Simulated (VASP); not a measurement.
# P2W with r2SCAN: from relaxation to properties, part 4 of 5

What structure and properties does r2SCAN give P2W, and how near are they to the measured ones? The start is a cell from a database of measured crystal structures.

VASP 6.6.1, plane waves and PAW; the level of theory is named at each step.

So far. Step 4 (Bands along the symmetry lines (r2SCAN)): There is no gap at this level. Step 5 (Density of states (r2SCAN)): The finer mesh and the other smearing move the Fermi level by +0.02 eV from the 9×9×6 run, a small shift, which tests the Fermi level alone. Of the states within 0.3 eV of the Fermi level, the largest shares in the PAW spheres are W d 63 % and P p 9 %. The rest lies in smaller channels or between the spheres. The relaxed cell has a, b, c = 3.179, 11.159, 4.977 Å (conventional setting).

### Step 6. Zone-centre phonons (r2SCAN)

Level of this step: r2SCAN; plane waves and PAW (P, W) (VASP).

Zone-centre modes test whether the atoms sit at a minimum within this cell. IBRION = 6 takes the force constants from differences of forces between displaced cells, so the forces must be tight.

INCAR reads:

```
SYSTEM = P2W
PREC = Accurate
ENCUT = 400
EDIFF = 1E-08
NELM = 100
ISMEAR = 1
SIGMA = 0.2
LREAL = .FALSE.
ALGO = Normal
METAGGA = R2SCAN
LASPH = .TRUE.
NBANDS = 22
LORBIT = 11
LWAVE = .FALSE.
LCHARG = .FALSE.
KPAR = 4
IBRION = 6
NFREE = 2
POTIM = 0.015
ISIF = 2
NSW = 1
```

POSCAR reads:

```
P2W
1.0
    1.5894167990     -5.5793642284      0.0000000000
    1.5894167990      5.5793642284      0.0000000000
    0.0000000000      0.0000000000      4.9769916048
P W
4 2
Direct
    0.5694726330      0.4305273670      0.1173327580
    0.4305273670      0.5694726330      0.6173327580
    0.7006275168      0.2993724832      0.8005766715
    0.2993724832      0.7006275168      0.3005766715
    0.9066241330      0.0933758670      0.9990905705
    0.0933758670      0.9066241330      0.4990905705
```

KPOINTS reads:

```
Automatic mesh
0
Gamma
10 10 6
0 0 0
```

PAW data sets: P and W (PBE family, release 64).

Started as:

```bash
mpirun -np 4 vasp_std
```

What it wrote:

```text
[... set-up lines as in an earlier step ...]
 entering main loop
       N       E                     dE             d eps       ncg     rms          rms(c)
DAV:   1     0.614420663405E+01    0.61442E+01   -0.12421E+04  5456   0.109E+03
DAV:   2    -0.136686938632E+03   -0.14283E+03   -0.13398E+03  7070   0.246E+02
DAV:   3    -0.145197318737E+03   -0.85104E+01   -0.82151E+01  7568   0.540E+01
DAV:   4    -0.145379615931E+03   -0.18230E+00   -0.18103E+00  7472   0.839E+00
DAV:   5    -0.145384306097E+03   -0.46902E-02   -0.46859E-02  7528   0.118E+00    0.336E+01
DAV:   6    -0.141288830736E+03    0.40955E+01   -0.68733E+00  8116   0.133E+01    0.158E+01
DAV:   7    -0.141292141961E+03   -0.33112E-02   -0.12574E+00  7370   0.747E+00    0.962E+00
DAV:   8    -0.141265148770E+03    0.26993E-01   -0.22995E-01  7836   0.316E+00    0.956E-01
DAV:   9    -0.141264871462E+03    0.27731E-03   -0.14659E-02  6828   0.800E-01    0.609E-01
DAV:  10    -0.141265688491E+03   -0.81703E-03   -0.29680E-03  7622   0.322E-01    0.296E-01
DAV:  11    -0.141265677834E+03    0.10656E-04   -0.22717E-04  6740   0.950E-02    0.210E-01
DAV:  12    -0.141265731550E+03   -0.53715E-04   -0.85328E-05  7830   0.677E-02    0.234E-02
DAV:  13    -0.141265730097E+03    0.14528E-05   -0.63171E-06  6884   0.185E-02    0.983E-03
DAV:  14    -0.141265729867E+03    0.22962E-06   -0.13268E-06  7218   0.747E-03    0.402E-03
DAV:  15    -0.141265730048E+03   -0.18094E-06   -0.64939E-08  6732   0.197E-03    0.146E-03
DAV:  16    -0.141265730050E+03   -0.14611E-08   -0.24884E-08  5764   0.107E-03
   1 F= -.14126573E+03 E0= -.14126512E+03  d E =-.183870E-02
 Found     9 degrees of freedom:
 Finite differences POTIM= 0.01500 DOF=   9
 bond charge predicted
       N       E                     dE             d eps       ncg     rms          rms(c)
DAV:   1    -0.141264008410E+03    0.17216E-02   -0.12300E-01 14150   0.180E+00    0.149E-01
DAV:   2    -0.141264650572E+03   -0.64216E-03   -0.48283E-03 17286   0.519E-01    0.860E-02
DAV:   3    -0.141264652419E+03   -0.18473E-05   -0.10887E-04 18388   0.674E-02    0.633E-02
DAV:   4    -0.141264656570E+03   -0.41511E-05   -0.10918E-04 16754   0.614E-02    0.137E-02
DAV:   5    -0.141264653471E+03    0.30987E-05   -0.16133E-05 16436   0.274E-02    0.533E-03
DAV:   6    -0.141264653139E+03    0.33204E-06   -0.33382E-06 16922   0.101E-02    0.111E-03
DAV:   7    -0.141264653182E+03   -0.42562E-07   -0.35188E-07 16700   0.390E-03    0.114E-03
DAV:   8    -0.141264653182E+03   -0.34106E-10   -0.10207E-08 12012   0.723E-04
   2 F= -.14126465E+03 E0= -.14126404E+03  d E =-.183169E-02
[... from here on, the cycles between the ionic steps are left out ...]
   3 F= -.14126465E+03 E0= -.14126404E+03  d E =-.183169E-02
   4 F= -.14126371E+03 E0= -.14126304E+03  d E =-.202442E-02
   5 F= -.14126346E+03 E0= -.14126291E+03  d E =-.165833E-02
   6 F= -.14126355E+03 E0= -.14126299E+03  d E =-.168722E-02
   7 F= -.14126366E+03 E0= -.14126300E+03  d E =-.199934E-02
   8 F= -.14126489E+03 E0= -.14126428E+03  d E =-.183345E-02
   9 F= -.14126489E+03 E0= -.14126428E+03  d E =-.183340E-02
  10 F= -.14126371E+03 E0= -.14126307E+03  d E =-.190387E-02
  11 F= -.14126364E+03 E0= -.14126305E+03  d E =-.178293E-02
  12 F= -.14126382E+03 E0= -.14126319E+03  d E =-.189587E-02
  13 F= -.14126370E+03 E0= -.14126311E+03  d E =-.178799E-02
  14 F= -.14126377E+03 E0= -.14126316E+03  d E =-.182820E-02
  15 F= -.14126377E+03 E0= -.14126316E+03  d E =-.182821E-02
  16 F= -.14126361E+03 E0= -.14126315E+03  d E =-.137742E-02
  17 F= -.14126314E+03 E0= -.14126238E+03  d E =-.228510E-02
  18 F= -.14126330E+03 E0= -.14126265E+03  d E =-.193920E-02
 Finite differences progress:
  Degree of freedom:   9/  9
  Displacement:        1/  2
  Total:              17/ 18
 bond charge predicted
       N       E                     dE             d eps       ncg     rms          rms(c)
DAV:   1    -0.141257376360E+03    0.59249E-02   -0.21333E+00  7568   0.722E+00    0.372E-01
DAV:   2    -0.141263403363E+03   -0.60270E-02   -0.27018E-02 10308   0.950E-01    0.173E-01
DAV:   3    -0.141263287968E+03    0.11540E-03   -0.13406E-03  9746   0.207E-01    0.974E-02
DAV:   4    -0.141263303653E+03   -0.15686E-04   -0.24979E-04  9874   0.951E-02    0.374E-02
DAV:   5    -0.141263314576E+03   -0.10922E-04   -0.25034E-05 10370   0.313E-02    0.224E-02
DAV:   6    -0.141263315437E+03   -0.86074E-06   -0.34272E-06 10840   0.139E-02    0.124E-02
DAV:   7    -0.141263315445E+03   -0.80754E-08   -0.12438E-06 10714   0.833E-03    0.449E-03
DAV:   8    -0.141263315513E+03   -0.68482E-07   -0.32982E-07  9308   0.395E-03    0.135E-03
DAV:   9    -0.141263315528E+03   -0.14409E-07   -0.26764E-08  8024   0.103E-03    0.802E-04
DAV:  10    -0.141263315538E+03   -0.10250E-07   -0.83326E-09  6118   0.692E-04    0.193E-04
DAV:  11    -0.141263315541E+03   -0.30168E-08   -0.21582E-09  5602   0.328E-04
  19 F= -.14126332E+03 E0= -.14126274E+03  d E =-.173434E-02
 Finite differences progress:
  Degree of freedom:   9/  9
  Displacement:        2/  2
  Total:              18/ 18
```

Wall time 74 min (4 MPI ranks of AMD EPYC 7R13 (Zen 3), shared host); peak memory 2.7 GiB; 4.7 h of CPU time.

OUTCAR, selected parts (step 6):

```text
   k-points           NKPTS =    124   k-points in BZ     NKDIM =    124   number of bands    NBANDS=     22

   NELECT =      32.0000    total number of electrons

 E-fermi :   9.1262

 k-point     1 :       0.0000    0.0000    0.0000
  band No.  band energies     occupation
    ...
     12       6.4015      2.00000
     13       6.7346      2.00000
     14       7.4857      2.00000
     15       7.9331      2.00000
     16       8.0314      2.00000
     17       9.4465     -0.04598
     18      10.3907     -0.00000
     19      10.5514     -0.00000
     20      11.2990     -0.00000
     21      11.9869     -0.00000
    ...

  Total       -0.0649750      0.0006163      0.0961292      0.0000000      0.0085396      0.0000000
  in kB       -1.1793360      0.0111867      1.7448035      0.0000000      0.1549989      0.0000000
  external PRESSURE =       0.1922180 kB  Pullay stress =       0.0000000 kB

 POSITION                                       TOTAL-FORCE (eV/Angst)
 -----------------------------------------------------------------------------------
      1.58942     -0.77523      0.58396         0.000000      0.024112     -0.027272
      1.58942      0.77523      3.07246         0.000000     -0.001306     -0.109178
      1.58942     -2.23875      3.98446         0.000000      0.010474     -0.022724
      1.58942      2.23875      1.49597         0.000000     -0.041287     -0.089068
      1.58942     -4.53741      4.95747         0.000000      0.032666      0.322710
      1.58942      4.53741      2.48397         0.000000     -0.024660     -0.074468
 -----------------------------------------------------------------------------------
    total drift:                               -0.000000     -0.000012     -0.000169

  FREE ENERGIE OF THE ION-ELECTRON SYSTEM (eV)
  ---------------------------------------------------
  free  energy   TOTEN  =      -141.2633155408 eV

  energy  without entropy=     -141.2615811980  energy(sigma->0) =     -141.26273743

 Eigenvectors and eigenvalues of the dynamical matrix
 ----------------------------------------------------

   1 f  =   16.424688 THz   103.199356 2PiTHz  547.868608 cm-1    67.927020 meV
             X         Y         Z           dx          dy          dz
      1.589417 -0.775226  0.583964    -0.000000    0.386760    0.381143
      1.589417  0.775226  3.072460    -0.000000    0.386760   -0.381143
      1.589417 -2.238748  3.984463    -0.000000   -0.308871   -0.328798
      1.589417  2.238748  1.495968    -0.000000   -0.308871    0.328798
      1.589417 -4.537408  4.972465     0.000000   -0.031965    0.024817
      1.589417  4.537408  2.483970     0.000000   -0.031965   -0.024817

   2 f  =   15.555688 THz    97.739268 2PiTHz  518.881887 cm-1    64.333126 meV
             X         Y         Z           dx          dy          dz
      1.589417 -0.775226  0.583964    -0.000000   -0.386196   -0.386214
      1.589417  0.775226  3.072460    -0.000000    0.386196   -0.386214
      1.589417 -2.238748  3.984463    -0.000000    0.287299    0.343528
      1.589417  2.238748  1.495968    -0.000000   -0.287299    0.343528
      1.589417 -4.537408  4.972465     0.000000    0.028877    0.017472
      1.589417  4.537408  2.483970    -0.000000   -0.028877    0.017472

   3 f  =   13.428238 THz    84.372107 2PiTHz  447.917804 cm-1    55.534705 meV
             X         Y         Z           dx          dy          dz
      1.589417 -0.775226  0.583964     0.000000    0.320209   -0.353692
      1.589417  0.775226  3.072460     0.000000    0.320209    0.353692
      1.589417 -2.238748  3.984463     0.000000   -0.396127    0.337531
      1.589417  2.238748  1.495968     0.000000   -0.396127   -0.337531
      1.589417 -4.537408  4.972465    -0.000000    0.031116    0.023590
      1.589417  4.537408  2.483970    -0.000000    0.031116   -0.023590

   4 f  =   11.850159 THz    74.456744 2PiTHz  395.278753 cm-1    49.008297 meV
             X         Y         Z           dx          dy          dz
[...]
1.589417  2.238748  1.495968     0.121085    0.000000    0.000000
      1.589417 -4.537408  4.972465    -0.306496   -0.000000   -0.000000
      1.589417  4.537408  2.483970    -0.306496   -0.000000   -0.000000

   8 f  =    9.011200 THz    56.619038 2PiTHz  300.581272 cm-1    37.267311 meV
             X         Y         Z           dx          dy          dz
      1.589417 -0.775226  0.583964     0.000000   -0.321522   -0.222129
      1.589417  0.775226  3.072460     0.000000   -0.321522    0.222129
      1.589417 -2.238748  3.984463     0.000000   -0.347501   -0.348891
      1.589417  2.238748  1.495968     0.000000   -0.347501    0.348891
      1.589417 -4.537408  4.972465    -0.000000    0.274547   -0.171534
      1.589417  4.537408  2.483970    -0.000000    0.274547    0.171534

   9 f  =    8.842915 THz    55.561673 2PiTHz  294.967893 cm-1    36.571341 meV
             X         Y         Z           dx          dy          dz
      1.589417 -0.775226  0.583964     0.000000   -0.154908   -0.374392
      1.589417  0.775226  3.072460     0.000000    0.154908   -0.374392
      1.589417 -2.238748  3.984463    -0.000000   -0.274146   -0.390151
      1.589417  2.238748  1.495968    -0.000000    0.274146   -0.390151
      1.589417 -4.537408  4.972465     0.000000    0.099993    0.313786
      1.589417  4.537408  2.483970     0.000000   -0.099993    0.313786

  10 f  =    8.521615 THz    53.542888 2PiTHz  284.250491 cm-1    35.242553 meV
             X         Y         Z           dx          dy          dz
      1.589417 -0.775226  0.583964     0.697519    0.000000   -0.000000
      1.589417  0.775226  3.072460    -0.697519   -0.000000   -0.000000
      1.589417 -2.238748  3.984463     0.115847   -0.000000   -0.000000
      1.589417  2.238748  1.495968    -0.115847    0.000000   -0.000000
      1.589417 -4.537408  4.972465     0.006869    0.000000    0.000000
      1.589417  4.537408  2.483970    -0.006869   -0.000000    0.000000

  11 f  =    7.917284 THz    49.745765 2PiTHz  264.092181 cm-1    32.743243 meV
             X         Y         Z           dx          dy          dz
      1.589417 -0.775226  0.583964     0.213549    0.000000    0.000000
      1.589417  0.775226  3.072460     0.213549   -0.000000    0.000000
      1.589417 -2.238748  3.984463    -0.649843    0.000000    0.000000
      1.589417  2.238748  1.495968    -0.649843   -0.000000    0.000000
      1.589417 -4.537408  4.972465     0.179167    0.000000   -0.000000
      1.589417  4.537408  2.483970     0.179167    0.000000   -0.000000

  12 f  =    7.895449 THz    49.608570 2PiTHz  263.363833 cm-1    32.652939 meV
             X         Y         Z           dx          dy          dz
      1.589417 -0.775226  0.583964     0.115821    0.000000   -0.000000
      1.589417  0.775226  3.072460    -0.115821    0.000000   -0.000000
      1.589417 -2.238748  3.984463    -0.692290    0.000000   -0.000000
      1.589417  2.238748  1.495968     0.692290    0.000000   -0.000000
      1.589417 -4.537408  4.972465    -0.085558    0.000000   -0.000000
      1.589417  4.537408  2.483970     0.085558    0.000000   -0.000000

  13 f  =    5.258012 THz    33.037062 2PiTHz  175.388392 cm-1    21.745379 meV
             X         Y         Z           dx          dy          dz
      1.589417 -0.775226  0.583964     0.000000    0.126345    0.007426
      1.589417  0.775226  3.072460     0.000000   -0.126345    0.007426
      1.589417 -2.238748  3.984463     0.000000    0.019666    0.077698
      1.589417  2.238748  1.495968    -0.000000   -0.019666    0.077698
      1.589417 -4.537408  4.972465     0.000000    0.690173   -0.034913
      1.589417  4.537408  2.483970     0.000000   -0.690173   -0.034913
    [... 42 further lines ...]
      1.589417  2.238748  1.495968     0.000000    0.000007    0.251034
      1.589417 -4.537408  4.972465     0.000000   -0.000023    0.611555
      1.589417  4.537408  2.483970     0.000000    0.000023    0.611555

 ELASTIC MODULI CONTR FROM IONIC RELAXATION (kBar)
 Direction    XX          YY          ZZ          XY          YZ          ZX
 --------------------------------------------------------------------------------
 XX        -216.0409     40.0483   -124.0211      0.0000      0.0000     -0.0000
 YY          40.0483   -242.7698   -134.4495     -0.0000      0.0000     -0.0000
 ZZ        -124.0211   -134.4495   -427.0512     -0.0000      0.0000     -0.0000
 XY           0.0000     -0.0000     -0.0000   -165.5250      0.0000     -0.0000
 YZ           0.0000      0.0000      0.0000      0.0000   -293.4345      0.0000
 ZX          -0.0000     -0.0000     -0.0000     -0.0000      0.0000   -202.5831
 --------------------------------------------------------------------------------

[... 7 parts as in an earlier step ...]

[... 9 further parts left out ...]
```

CONTCAR:

```
P2W
   1.00000000000000
     1.5894167990000001   -5.5793642284000002    0.0000000000000000
     1.5894167990000001    5.5793642284000002    0.0000000000000000
     0.0000000000000000    0.0000000000000000    4.9769916048000002
  P               W
     4     2
Direct
     0.5694726329999966    0.4305273670000034    0.1173327580000034
     0.4305273670000034    0.5694726329999966    0.6173327580000034
     0.7006275167999974    0.2993724832000026    0.8005766714999965
     0.2993724832000026    0.7006275167999974    0.3005766714999965
     0.9066241330000009    0.0933758669999988    0.9960767016428524
     0.0933758669999989    0.9066241330000011    0.4990905705000017
```

The last energy, forces, stress and levels in OUTCAR belong to the last displaced cell, not to the cell of POSCAR.

This step gave:

| Property | Result |
| --- | --- |
| bands | 22 |
| irreducible k-points | 124 |
| pressure of the cell | 0.001211 GPa |
| largest force of the cell | 0.01526 eV/Å |

The modes at Γ (shares of kinetic energy by element, %):

```tsv
mode	frequency (cm⁻¹)	symmetry	P %	W %
1	0.0	acoustic	25	75
2	0.0	acoustic	25	75
3	0.0	acoustic	25	75
4	163.6	A2	1	99
5	174.2	B	11	89
6	175.4	A1	4	96
7	263.4	A2	99	1
8	264.1	B	94	6
9	284.2	A2	100	0
10	295.0	A1	78	22
11	300.6	B	79	21
12	322.8	B	81	19
13	355.0	A1	95	5
14	359.1	B	86	14
15	395.3	A1	97	3
16	447.9	B	100	0
17	518.9	A1	100	0
18	547.9	B	100	0
```

Displacements in mode 4 (163.6 cm⁻¹), the largest set to 1:
```
P1   0.03  0.00  0.00
P2  -0.03  0.00  0.00
P3  -0.30  0.00  0.00
P4   0.30  0.00  0.00
W5   1.00  0.00  0.00
W6  -1.00  0.00  0.00
```

Displacements in mode 6 (175.4 cm⁻¹), the largest set to 1:
```
P1   0.00  0.45  0.03
P2   0.00 -0.45  0.03
P3   0.00  0.07  0.27
P4   0.00 -0.07  0.27
W5   0.00  1.00 -0.05
W6   0.00 -1.00 -0.05
```

The three acoustic modes come out at zero, and all others are real. By the characters of their eigenvectors the optical modes sort into (cm⁻¹) Raman active: A2 164, B 174, A1 175, A2 263, B 264, A2 284, A1 295, B 301, B 323, A1 355 and more; infrared active: B 174, A1 175, B 264, A1 295, B 301, B 323, A1 355, B 359, A1 395, B 448 and more. B labels carry no number here, since it depends on the setting of the axes.

(Continued in part 5 of 5.)

[Lines on the potential files, build, host, timing and source positions are cut from VASP's logs without a mark.]

[Logs are printed without paths, hosts, clocks, repeated set-up lines and the standing remarks that a program may print on its own settings, such as how far it seeks lower states.]

[Hosts, paths, dates, database ids (printed as entryN), source tags and the programs' standing remarks are cut or masked in the printed files.]

[A measured line is paired with the nearest computed mode of its activity, which favours agreement.]

[In band tables of VASP the shares of atoms and orbitals are scaled to a sum of 1 inside the atoms' spheres.]
